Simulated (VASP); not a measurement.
# Sc6CoTe2 (P-62m) in VASP: notebook

Runs on Sc6CoTe2. Level: PBE. Tasks: single point.

Everything below comes from runs of VASP 6.6.1. Logs are shortened: lines on timing, memory, paths and dates and some standing lists are left out, and cuts for length are marked.

## Step 1: Starting point

It takes space group P-62m (No. 189, hexagonal). Conventional cell: a = 7.750 Å, b = 7.750 Å, c = 3.758 Å, α = 90.00°, β = 90.00°, γ = 120.00°. Sc (site symmetry m2m) has 2 Co at 2.62 Å as nearest neighbours. Around Sc (site symmetry m2m) lie 1 Co at 3.00 Å and 4 Te at 3.05 Å and 4 Sc at 3.23 Å. Co (site symmetry -62m) is surrounded by 9 Sc at 2.62 to 3.00 Å. Te (site symmetry -6) is surrounded by 9 Sc at 3.04 to 3.05 Å.

The cell comes from a database or a generator and needn't be the stable form of this composition.

## Step 2: Single point, PBE

INCAR reads:

```
SYSTEM = Sc6CoTe2
PREC = Accurate
ENCUT = 520
EDIFF = 1E-6
ISMEAR = 0
SIGMA = 0.1
LREAL = .False.
LASPH = .True.
NELM = 100
ALGO = Fast
ISIF = 2
LWAVE = .False.
LCHARG = .False.
GGA = PE
NBANDS = 54
```

KPOINTS reads:

```
regular mesh
0
Gamma
  6 6 10
  0 0 0
```

POSCAR reads:

```
Sc6CoTe2
1.0
    7.7502166487     -0.0000000029      0.0000000000
   -3.8751083218      6.7118845040      0.0000000000
    0.0000000000      0.0000000000      3.7581601777
Sc Co Te
6 1 2
Direct
    0.2346850538      0.0000000000      0.0000000000
    0.0000000000      0.2346850538      0.0000000000
    0.7653149462      0.7653149462      0.0000000000
    0.6123030527      0.0000000000      0.5000000000
    0.0000000000      0.6123030527      0.5000000000
    0.3876969473      0.3876969473      0.5000000000
    0.0000000000      0.0000000000      0.5000000000
    0.3333333333      0.6666666667      0.0000000000
    0.6666666667      0.3333333333      0.0000000000
```

Potentials or basis: VASP PAW PBE potentials, release 64 (Sc_sv, Co, Te).

On the command line:

```console
cat potpaw_PBE.64/Sc_sv/POTCAR potpaw_PBE.64/Co/POTCAR potpaw_PBE.64/Te/POTCAR > POTCAR
mpirun -np 1 vasp_std > vasp.out
```

OUTCAR:

```text
SYSTEM = Sc6CoTe2
   PREC = Accurate
   ENCUT = 520
   EDIFF = 1E-6
   ISMEAR = 0
   LREAL = .False.
   LASPH = .True.
   NELM = 100
   ISIF = 2
   GGA = PE

 ion  position               nearest neighbor table
   1  0.235  0.000  0.000-   7 2.62   7 2.62   8 3.04   9 3.04   2 3.15   3 3.15   6 3.23   6 3.23
                             5 3.23   5 3.23
   2  0.000  0.235  0.000-   7 2.62   7 2.62   9 3.04   8 3.04   3 3.15   1 3.15   4 3.23   4 3.23
                             6 3.23   6 3.23
   3  0.765  0.765  0.000-   7 2.62   7 2.62   9 3.04   8 3.04   2 3.15   1 3.15   4 3.23   4 3.23
                             5 3.23   5 3.23
   4  0.612  0.000  0.500-   7 3.00   9 3.05   9 3.05   8 3.05   8 3.05   3 3.23   3 3.23   2 3.23
                             2 3.23
   5  0.000  0.612  0.500-   7 3.00   8 3.05   8 3.05   9 3.05   9 3.05   1 3.23   1 3.23   3 3.23
                             3 3.23
   6  0.388  0.388  0.500-   7 3.00   8 3.05   8 3.05   9 3.05   9 3.05   1 3.23   1 3.23   2 3.23
                             2 3.23
   7  0.000  0.000  0.500-   2 2.62   2 2.62   3 2.62   3 2.62   1 2.62   1 2.62   5 3.00   6 3.00
                             4 3.00
   8  0.333  0.667  0.000-   1 3.04   2 3.04   3 3.04   5 3.05   5 3.05   4 3.05   4 3.05   6 3.05
                             6 3.05
   9  0.667  0.333  0.000-   2 3.04   1 3.04   3 3.04   4 3.05   4 3.05   5 3.05   5 3.05   6 3.05
                             6 3.05

  LATTYP: Found a hexagonal cell.
 ALAT       =     7.7502166487
 C/A-ratio  =     0.4849103384

  Lattice vectors:

 A1 = (   7.7502166487,  -0.0000000029,   0.0000000000)
 A2 = (  -3.8751083218,   6.7118845040,   0.0000000000)
 A3 = (   0.0000000000,   0.0000000000,   3.7581601777)

Analysis of symmetry for initial positions (statically):
=====================================================================
 Subroutine PRICEL returns:
 Original cell was already a primitive cell.

 Routine SETGRP: Setting up the symmetry group for a
 hexagonal supercell.

 Subroutine GETGRP returns: Found 12 space group operations
 (whereof 12 operations were pure point group operations)
 out of a pool of 24 trial point group operations.

The static configuration has the point symmetry D_3h.

Analysis of symmetry for dynamics (positions and initial velocities):
=====================================================================
 Subroutine PRICEL returns:
 Original cell was already a primitive cell.

 Routine SETGRP: Setting up the symmetry group for a
 hexagonal supercell.

 Subroutine GETGRP returns: Found 12 space group operations
 (whereof 12 operations were pure point group operations)
 out of a pool of 24 trial point group operations.

The dynamic configuration has the point symmetry D_3h.

 Subroutine INISYM returns: Found 12 space group operations
 (whereof 12 operations are pure point group operations),
 and found     1 'primitive' translations

----------------------------------------------------------------------------------------

                                     Primitive cell

  volume of cell :     195.4941

  direct lattice vectors                    reciprocal lattice vectors
     7.750216649 -0.000000003  0.000000000     0.129028651  0.074494726  0.000000000
    -3.875108322  6.711884504  0.000000000     0.000000000  0.148989453  0.000000000
     0.000000000  0.000000000  3.758160178     0.000000000  0.000000000  0.266087647

  length of vectors
     7.750216649  7.750216649  3.758160178     0.148989453  0.148989453  0.266087647

  position of ions in fractional coordinates (direct lattice)
     0.234685054  0.000000000  0.000000000
     0.000000000  0.234685054  0.000000000
     0.765314946  0.765314946  0.000000000
     0.612303053  0.000000000  0.500000000
     0.000000000  0.612303053  0.500000000
     0.387696947  0.387696947  0.500000000
     0.000000000  0.000000000  0.500000000
     0.333333333  0.666666667  0.000000000
     0.666666667  0.333333333  0.000000000

  ion indices of the primitive-cell ions
   primitive index   ion index
                 1           1
                 2           2
                 3           3
                 4           4
                 5           5
                 6           6
                 7           7
                 8           8
                 9           9

----------------------------------------------------------------------------------------

 KPOINTS: regular mesh

Automatic generation of k-mesh.
 Grid dimensions read from file:
 generate k-points for:    6    6   10

 Generating k-lattice:

  Cartesian coordinates                     Fractional coordinates (reciprocal lattice)
     0.021504775  0.012415788  0.000000000     0.166666667  0.000000000  0.000000000
     0.000000000  0.024831575  0.000000000     0.000000000  0.166666667  0.000000000
     0.000000000  0.000000000  0.026608765     0.000000000  0.000000000  0.100000000

  Length of vectors
     0.024831575  0.024831575  0.026608765

  Shift w.r.t. Gamma in fractional coordinates (k-lattice)
     0.000000000  0.000000000  0.000000000

 Subroutine IBZKPT returns following result:
 ===========================================

 Found     42 irreducible k-points:

 Following reciprocal coordinates:
            Coordinates               Weight
  0.000000  0.000000  0.000000      1.000000
  0.166667  0.000000  0.000000      6.000000
  0.333333  0.000000  0.000000      6.000000
  0.500000  0.000000  0.000000      3.000000
  0.166667  0.166667  0.000000      6.000000
  0.333333  0.166667  0.000000     12.000000
[... 16 lines left out ...]
  0.166667  0.000000  0.300000     12.000000
  0.333333  0.000000  0.300000     12.000000
 [... further k-points ...]
   k-points           NKPTS =     42   k-points in BZ     NKDIM =     42   number of bands    NBANDS=     54
   number of dos      NEDOS =    301   number of ions     NIONS =      9
   total plane-waves  NPLWV = 100800
   dimension x,y,z NGX =    60 NGY =   60 NGZ =   28
   dimension x,y,z NGXF=   120 NGYF=  120 NGZF=   56
   ions per type =               6   1   2
   NGX,Y,Z   is equivalent  to a cutoff of  12.87, 12.87, 12.39 a.u.
   NGXF,Y,Z  is equivalent  to a cutoff of  25.74, 25.74, 24.77 a.u.
 SYSTEM =  Sc6CoTe2
   PREC   = accura    normal or accurate (medium, high low for compatibility)
   ISTART =      0    job   : 0-new  1-cont  2-samecut
   ICHARG =      2    charge: 1-file 2-atom 10-const
   ISPIN  =      1    spin polarized calculation?
   LNONCOLLINEAR =      F non collinear calculations
   LSORBIT =      F    spin-orbit coupling
   LASPH  =      T    aspherical Exc in radial PAW
   ENCUT  =  520.0 eV  38.22 Ry    6.18 a.u.  14.41 14.41  6.99*2*pi/ulx,y,z
   NELM   =    100;   NELMIN=  2; NELMDL= -5     # of ELM steps
   EDIFF  = 0.1E-05   stopping-criterion for ELM
   LREAL  =      F    real-space projection
   EDIFFG = 0.1E-04   stopping-criterion for IOM
   NSW    =      0    number of steps for IOM
   IBRION =     -1    ionic relax: 0-MD 1-quasi-New 2-CG
   NFREE  =      0    steps in history (QN), initial steepest desc. (CG)
   ISIF   =      2    stress and relaxation
   ISYM   =      2    0-nonsym 1-usesym 2-fastsym
   POTIM  = 0.5000    time-step for ionic-motion
   TEBEG  =    0.0;   TEEND  =   0.0 temperature during run
   PSTRESS=    0.0 pullay stress
   NELECT =      87.0000    total number of electrons
   NUPDOWN=      -1.0000    fix difference up-down
   EMIN   =  10.00;   EMAX   =-10.00  energy-range for DOS
   EFERMI =   0.00;   METHOD = LEGACY
   ISMEAR =     0;   SIGMA  =   0.10  broadening in eV -4-tet -1-fermi 0-gaus
   EFERMI_NEDOS =   21; number of points for ismear=-14 and -15
   IALGO  =     68    algorithm
   IMIX   =      4    mixing-type and parameters
     AMIX     =   0.40;   BMIX     =  1.00
     AMIX_MAG =   1.60;   BMIX_MAG =  1.00
  volume/ion in A,a.u.               =      21.72       146.58
  Fermi-wavevector in a.u.,A,eV,Ry     =   1.249885  2.361940 21.255191  1.562212
  Thomas-Fermi vector in A             =   2.383905
   LORBIT       =      0    0 simple, 1 ext, 2 COOP (PROOUT), +10 PAW based schemes
   GGA     = PE    functional components
   LHFCALC =     F    Hartree Fock is set to
   AEXX    =    0.0000 exact exchange contribution
   IVDW    =     0    specifies the selected vdW correction
   LEPSILON=     F    determine dielectric tensor
   LRPA    =     F    only Hartree local field effects (RPA)
 non-spin polarized calculation
 RMM-DIIS sequential band-by-band and
 Gauss-broadening in eV      SIGMA  =   0.10
  energy-cutoff  :      520.00
  volume of cell :      195.49
 maximum number of plane-waves:      5302
 NGX is ok and might be reduce to    60
   NGX = 29   NGY = 29   NGZ = 13

 number of electron      87.0000014 magnetization

 Free energy of the ion-electron system (eV)
  ---------------------------------------------------
  ext. energy  EPLUGINS =         0.00000000
  ---------------------------------------------------
  free energy    TOTEN  =       -56.80855456 eV

  energy without entropy =      -56.74238636  energy(sigma->0) =      -56.77547046

 E-fermi :   6.2891     XC(G=0): -10.4960

 val. band max:        6.2786898250   @ k =   0.3333   0.0000   0.4000
 cond. band min:       6.2905325511   @ k =   0.1667   0.1667   0.4000
 fundamental gap:      0.0118427261
 Fermi energy:         6.2891113537

 k-point     1 :       0.0000    0.0000    0.0000
  band No.  band energies     occupation
      1     -43.4849      2.00000
      2     -43.4820      2.00000
      3     -43.4820      2.00000
      4     -43.0316      2.00000
      5     -43.0097      2.00000
      6     -43.0097      2.00000
[... 46 lines left out ...]
     53       7.7844      0.00000
     54       7.8724      0.00000
[... 1309 lines left out ...]
     53       8.2180      0.00000
     54       8.3938      0.00000

 [... further k-points ...]

------------------------ aborting loop because EDIFF is reached ----------------------------------------

  FORCE on cell =-STRESS in cart. coord.  units (eV):
  Direction    XX          YY          ZZ          XY          YZ          ZX
  --------------------------------------------------------------------------------------
  -------------------------------------------------------------------------------------
  Total        0.1118959      0.1118959     -0.0298170      0.0000000      0.0000000      0.0000000
  in kB        0.9170465      0.9170465     -0.2443663      0.0000000      0.0000000      0.0000000
  external PRESSURE =       0.5299089 kB  Pullay stress =       0.0000000 kB

 VOLUME and BASIS-vectors are now :
 -----------------------------------------------------------------------------
  energy-cutoff  :      520.00
  volume of cell :      195.49
      direct lattice vectors                 reciprocal lattice vectors
     7.750216649 -0.000000003  0.000000000     0.129028651  0.074494726  0.000000000
    -3.875108322  6.711884504  0.000000000     0.000000000  0.148989453  0.000000000
     0.000000000  0.000000000  3.758160178     0.000000000  0.000000000  0.266087647

 POSITION                                       TOTAL-FORCE (eV/Angst)
 -----------------------------------------------------------------------------------
      1.81886     -0.00000      0.00000         0.005979     -0.000000     -0.000000
     -0.90943      1.57518      0.00000        -0.002990      0.005178     -0.000000
      2.96568      5.13671      0.00000        -0.002990     -0.005178     -0.000000
      4.74548     -0.00000      1.87908        -0.015528      0.000000      0.000000
     -2.37274      4.10971      1.87908         0.007764     -0.013448     -0.000000
      1.50237      2.60218      1.87908         0.007764      0.013448      0.000000
      0.00000      0.00000      1.87908         0.000000     -0.000000     -0.000000
      0.00000      4.47459      0.00000         0.000000      0.000000     -0.000000
      3.87511      2.23729      0.00000         0.000000     -0.000000     -0.000000
 -----------------------------------------------------------------------------------
    total drift:                               -0.000001     -0.000002      0.000000

  FREE ENERGIE OF THE ION-ELECTRON SYSTEM (eV)
  ---------------------------------------------------
  free  energy   TOTEN  =       -56.8085545627 eV

  energy  without entropy=      -56.7423863605  energy(sigma->0) =      -56.77547046
```

Run time: 6 min. Hardware: 1 thread of Intel Xeon 6975P-C (Granite Rapids), shared host; peak memory 0.56 GiB.

Results:

```
Free energy            : -56.8086 eV
Pressure               : 0.1 GPa
Largest force          : 0.016 eV/Å
Band gap on the k mesh : none (metal or under the smearing width)
```

Forces in eV/Å, atoms in the order of the input:
```
Sc   0.006  0.000  0.000
Sc  -0.003  0.005  0.000
Sc  -0.003 -0.005  0.000
Sc  -0.016  0.000  0.000
Sc   0.008 -0.013  0.000
Sc   0.008  0.013  0.000
Co   0.000  0.000  0.000
Te   0.000  0.000  0.000
Te   0.000  0.000  0.000
```

Levels at points of the mesh, in eV from the Fermi level:
```
           k point  band 40  band 41  band 42  band 43  band 44  band 45  band 46  band 47
(0.00, 0.00, 0.00)    -1.61    -1.05     0.17     0.17     0.89     0.94     0.95     0.96
(0.50, 0.00, 0.00)    -1.39    -0.66    -0.57    -0.44     0.64     0.87     1.05     1.07
(0.00, 0.00, 0.50)    -0.54    -0.54    -0.42    -0.42    -0.31     0.24     0.24     0.47
(0.50, 0.00, 0.50)    -1.00    -0.60    -0.49    -0.40    -0.08     0.01     0.08     0.12
```

Spin-orbit coupling is left out, which matters for the levels of Te. Spin polarisation is off, so any magnetic state and its effect on volume and gap are missing.

## Step 3: Single point, PBE, collinear spin, typed start

INCAR reads:

```
PREC = Accurate
ENCUT = 520
EDIFF = 1E-6
ISMEAR = 0
SIGMA = 0.1
LREAL = F
LASPH = T
NELM = 150
ALGO = Normal
ISIF = 2
LWAVE = F
LCHARG = T
ISPIN = 2
MAGMOM = 0 0 0 0 0 0 3 0 0
LORBIT = 11
LMAXMIX = 4
GGA = PE
LELF = T
LVHAR = T
NBANDS = 58
```

KPOINTS reads:

```
regular mesh
0
Gamma
  3 3 4
```

POSCAR reads:

```
Sc6CoTe2
1.0
    7.7293682100      0.0000000000      0.0000000000
   -3.8646841000      6.6938295400      0.0000000000
    0.0000000000      0.0000000000      3.7849431000
Sc Co Te
6 1 2
Direct
    0.2336838500      0.0000000000      0.0000000000
    0.0000000000      0.2336838500      0.0000000000
    0.7663161800      0.7663161800      0.0000000000
    0.6116988700      0.0000000000      0.5000000000
    0.0000000000      0.6116988700      0.5000000000
    0.3883011300      0.3883011300      0.5000000000
    0.0000000000      0.0000000000      0.5000000000
    0.3333333400      0.6666666900      0.0000000000
    0.6666666900      0.3333333400      0.0000000000
```

Potentials or basis: VASP PAW PBE potentials, release 64 (Sc_sv, Co, Te).

On the command line:

```console
cat potpaw_PBE.64/Sc_sv/POTCAR potpaw_PBE.64/Co/POTCAR potpaw_PBE.64/Te/POTCAR > POTCAR
mpirun -np 1 vasp_std > vasp.out
```

OUTCAR:

```text
PREC = Accurate
   ENCUT = 520
   EDIFF = 1E-6
   ISMEAR = 0
   LREAL = F
   LASPH = T
   NELM = 150
   ISIF = 2
   ISPIN = 2
   LORBIT = 11
   GGA = PE

 ion  position               nearest neighbor table
   1  0.234  0.000  0.000-   7 2.62   7 2.62   8 3.04   9 3.04   3 3.13   2 3.13   6 3.23   6 3.23
                             5 3.23   5 3.23
   2  0.000  0.234  0.000-   7 2.62   7 2.62   9 3.04   8 3.04   3 3.13   1 3.13   6 3.23   6 3.23
                             4 3.23   4 3.23
   3  0.766  0.766  0.000-   7 2.62   7 2.62   8 3.04   9 3.04   1 3.13   2 3.13   5 3.23   5 3.23
                             4 3.23   4 3.23
   4  0.612  0.000  0.500-   7 3.00   8 3.05   8 3.05   9 3.05   9 3.05   3 3.23   3 3.23   2 3.23
                             2 3.23
[... 1294 lines left out ...]
     -0.00000      4.46255      0.00000         0.000000     -0.000000     -0.000000
      3.86468      2.23128      0.00000         0.000000     -0.000000     -0.000000
 -----------------------------------------------------------------------------------
    total drift:                               -0.000141     -0.000244      0.000000

  FREE ENERGIE OF THE ION-ELECTRON SYSTEM (eV)
  ---------------------------------------------------
  free  energy   TOTEN  =       -56.8159899627 eV

  energy  without entropy=      -56.7606342034  energy(sigma->0) =      -56.78831208

 total charge

# of ion       s       p       d       tot
------------------------------------------
    1        2.255   6.139   1.080   9.474
    2        2.255   6.139   1.080   9.474
    3        2.255   6.139   1.080   9.474
    4        2.199   6.100   1.074   9.373
    5        2.199   6.100   1.074   9.373
    6        2.199   6.100   1.074   9.373
    7        0.546   0.360   7.340   8.246
    8        1.331   2.081   0.070   3.482
    9        1.331   2.081   0.070   3.482
--------------------------------------------------
tot         16.570  41.240  13.940  71.750

 magnetization (x)

# of ion       s       p       d       tot
------------------------------------------
    1       -0.000   0.000   0.000   0.000
    2       -0.000   0.000   0.000   0.000
    3       -0.000   0.000   0.000   0.000
    4        0.000   0.000   0.000   0.000
    5        0.000   0.000   0.000   0.000
    6        0.000   0.000   0.000   0.000
    7        0.000   0.000   0.000   0.000
    8       -0.000  -0.000   0.000  -0.000
    9       -0.000  -0.000   0.000  -0.000
--------------------------------------------------
tot          0.000   0.000   0.001   0.001
```

OSZICAR:

```text
N       E                     dE             d eps       ncg     rms          rms(c)
DAV:   1     0.164226068146E+04    0.16423E+04   -0.36970E+04  2088   0.157E+03
DAV:   2     0.112249209351E+03   -0.15300E+04   -0.15046E+04  2768   0.685E+02
DAV:   3    -0.526345345420E+02   -0.16488E+03   -0.15891E+03  3430   0.289E+02
[... 13 lines left out ...]
DAV:  17    -0.568159085344E+02   -0.91522E-04   -0.34208E-04  3432   0.651E-02    0.297E-02
DAV:  18    -0.568159677530E+02   -0.59219E-04   -0.25025E-04  3120   0.594E-02    0.204E-02
DAV:  19    -0.568159867932E+02   -0.19040E-04   -0.16569E-04  3272   0.461E-02    0.887E-03
DAV:  20    -0.568159895047E+02   -0.27116E-05   -0.21461E-05  2592   0.193E-02    0.493E-03
DAV:  21    -0.568159899627E+02   -0.45799E-06   -0.19578E-06  1912   0.879E-03
   1 F= -.56815990E+02 E0= -.56788312E+02  d E =-.553558E-01  mag=    -0.0003
```

It took 5.5 min on 1 thread of Intel Xeon Platinum 8488C (Sapphire Rapids), shared host; peak memory 0.46 GiB.

What came out:

```yaml
Free_energy: -56.8160 eV
Pressure: 0.0 GPa
Largest_force: 0.026 eV/Å
Band_gap_on_the_k_mesh: none (metal or under the smearing width)
Net_moment: 0.00 μB per cell
Valence_electrons_inside_the_program's_atomic_spheres: Sc 9.47, 9.37; Co 8.25; Te 3.48
```

Forces in eV/Å, atoms in the order of the input:
```
Sc   0.009  0.000  0.000
Sc  -0.005  0.008  0.000
Sc  -0.005 -0.008  0.000
Sc   0.026  0.000  0.000
Sc  -0.013  0.022  0.000
Sc  -0.013 -0.022  0.000
Co   0.000  0.000  0.000
Te   0.000  0.000  0.000
Te   0.000  0.000  0.000
```

Levels at points of the mesh, in eV from the Fermi level:
Spin up:
```tsv
k point	band 39	band 40	band 41	band 42	band 43	band 44	band 45	band 46	band 47	band 48
(0.00, 0.00, 0.00)	-1.62	-1.62	-1.04	0.19	0.19	0.84	0.92	0.92	0.93	1.02
(0.00, 0.00, 0.50)	-1.30	-0.52	-0.52	-0.42	-0.42	-0.30	0.24	0.24	0.48	0.48
```
Spin down:
```csv
k point,band 40,band 41,band 42,band 43,band 44,band 45,band 46,band 47
"(0.00, 0.00, 0.00)",-1.62,-1.04,0.19,0.19,0.84,0.92,0.92,0.93
"(0.00, 0.00, 0.50)",-0.52,-0.52,-0.42,-0.42,-0.30,0.24,0.24,0.48
```

Caveat: the k mesh is coarse (spacing up to 0.42 Å⁻¹), so the values aren't converged; the starting moments collapsed, and a magnetic state may lie lower.
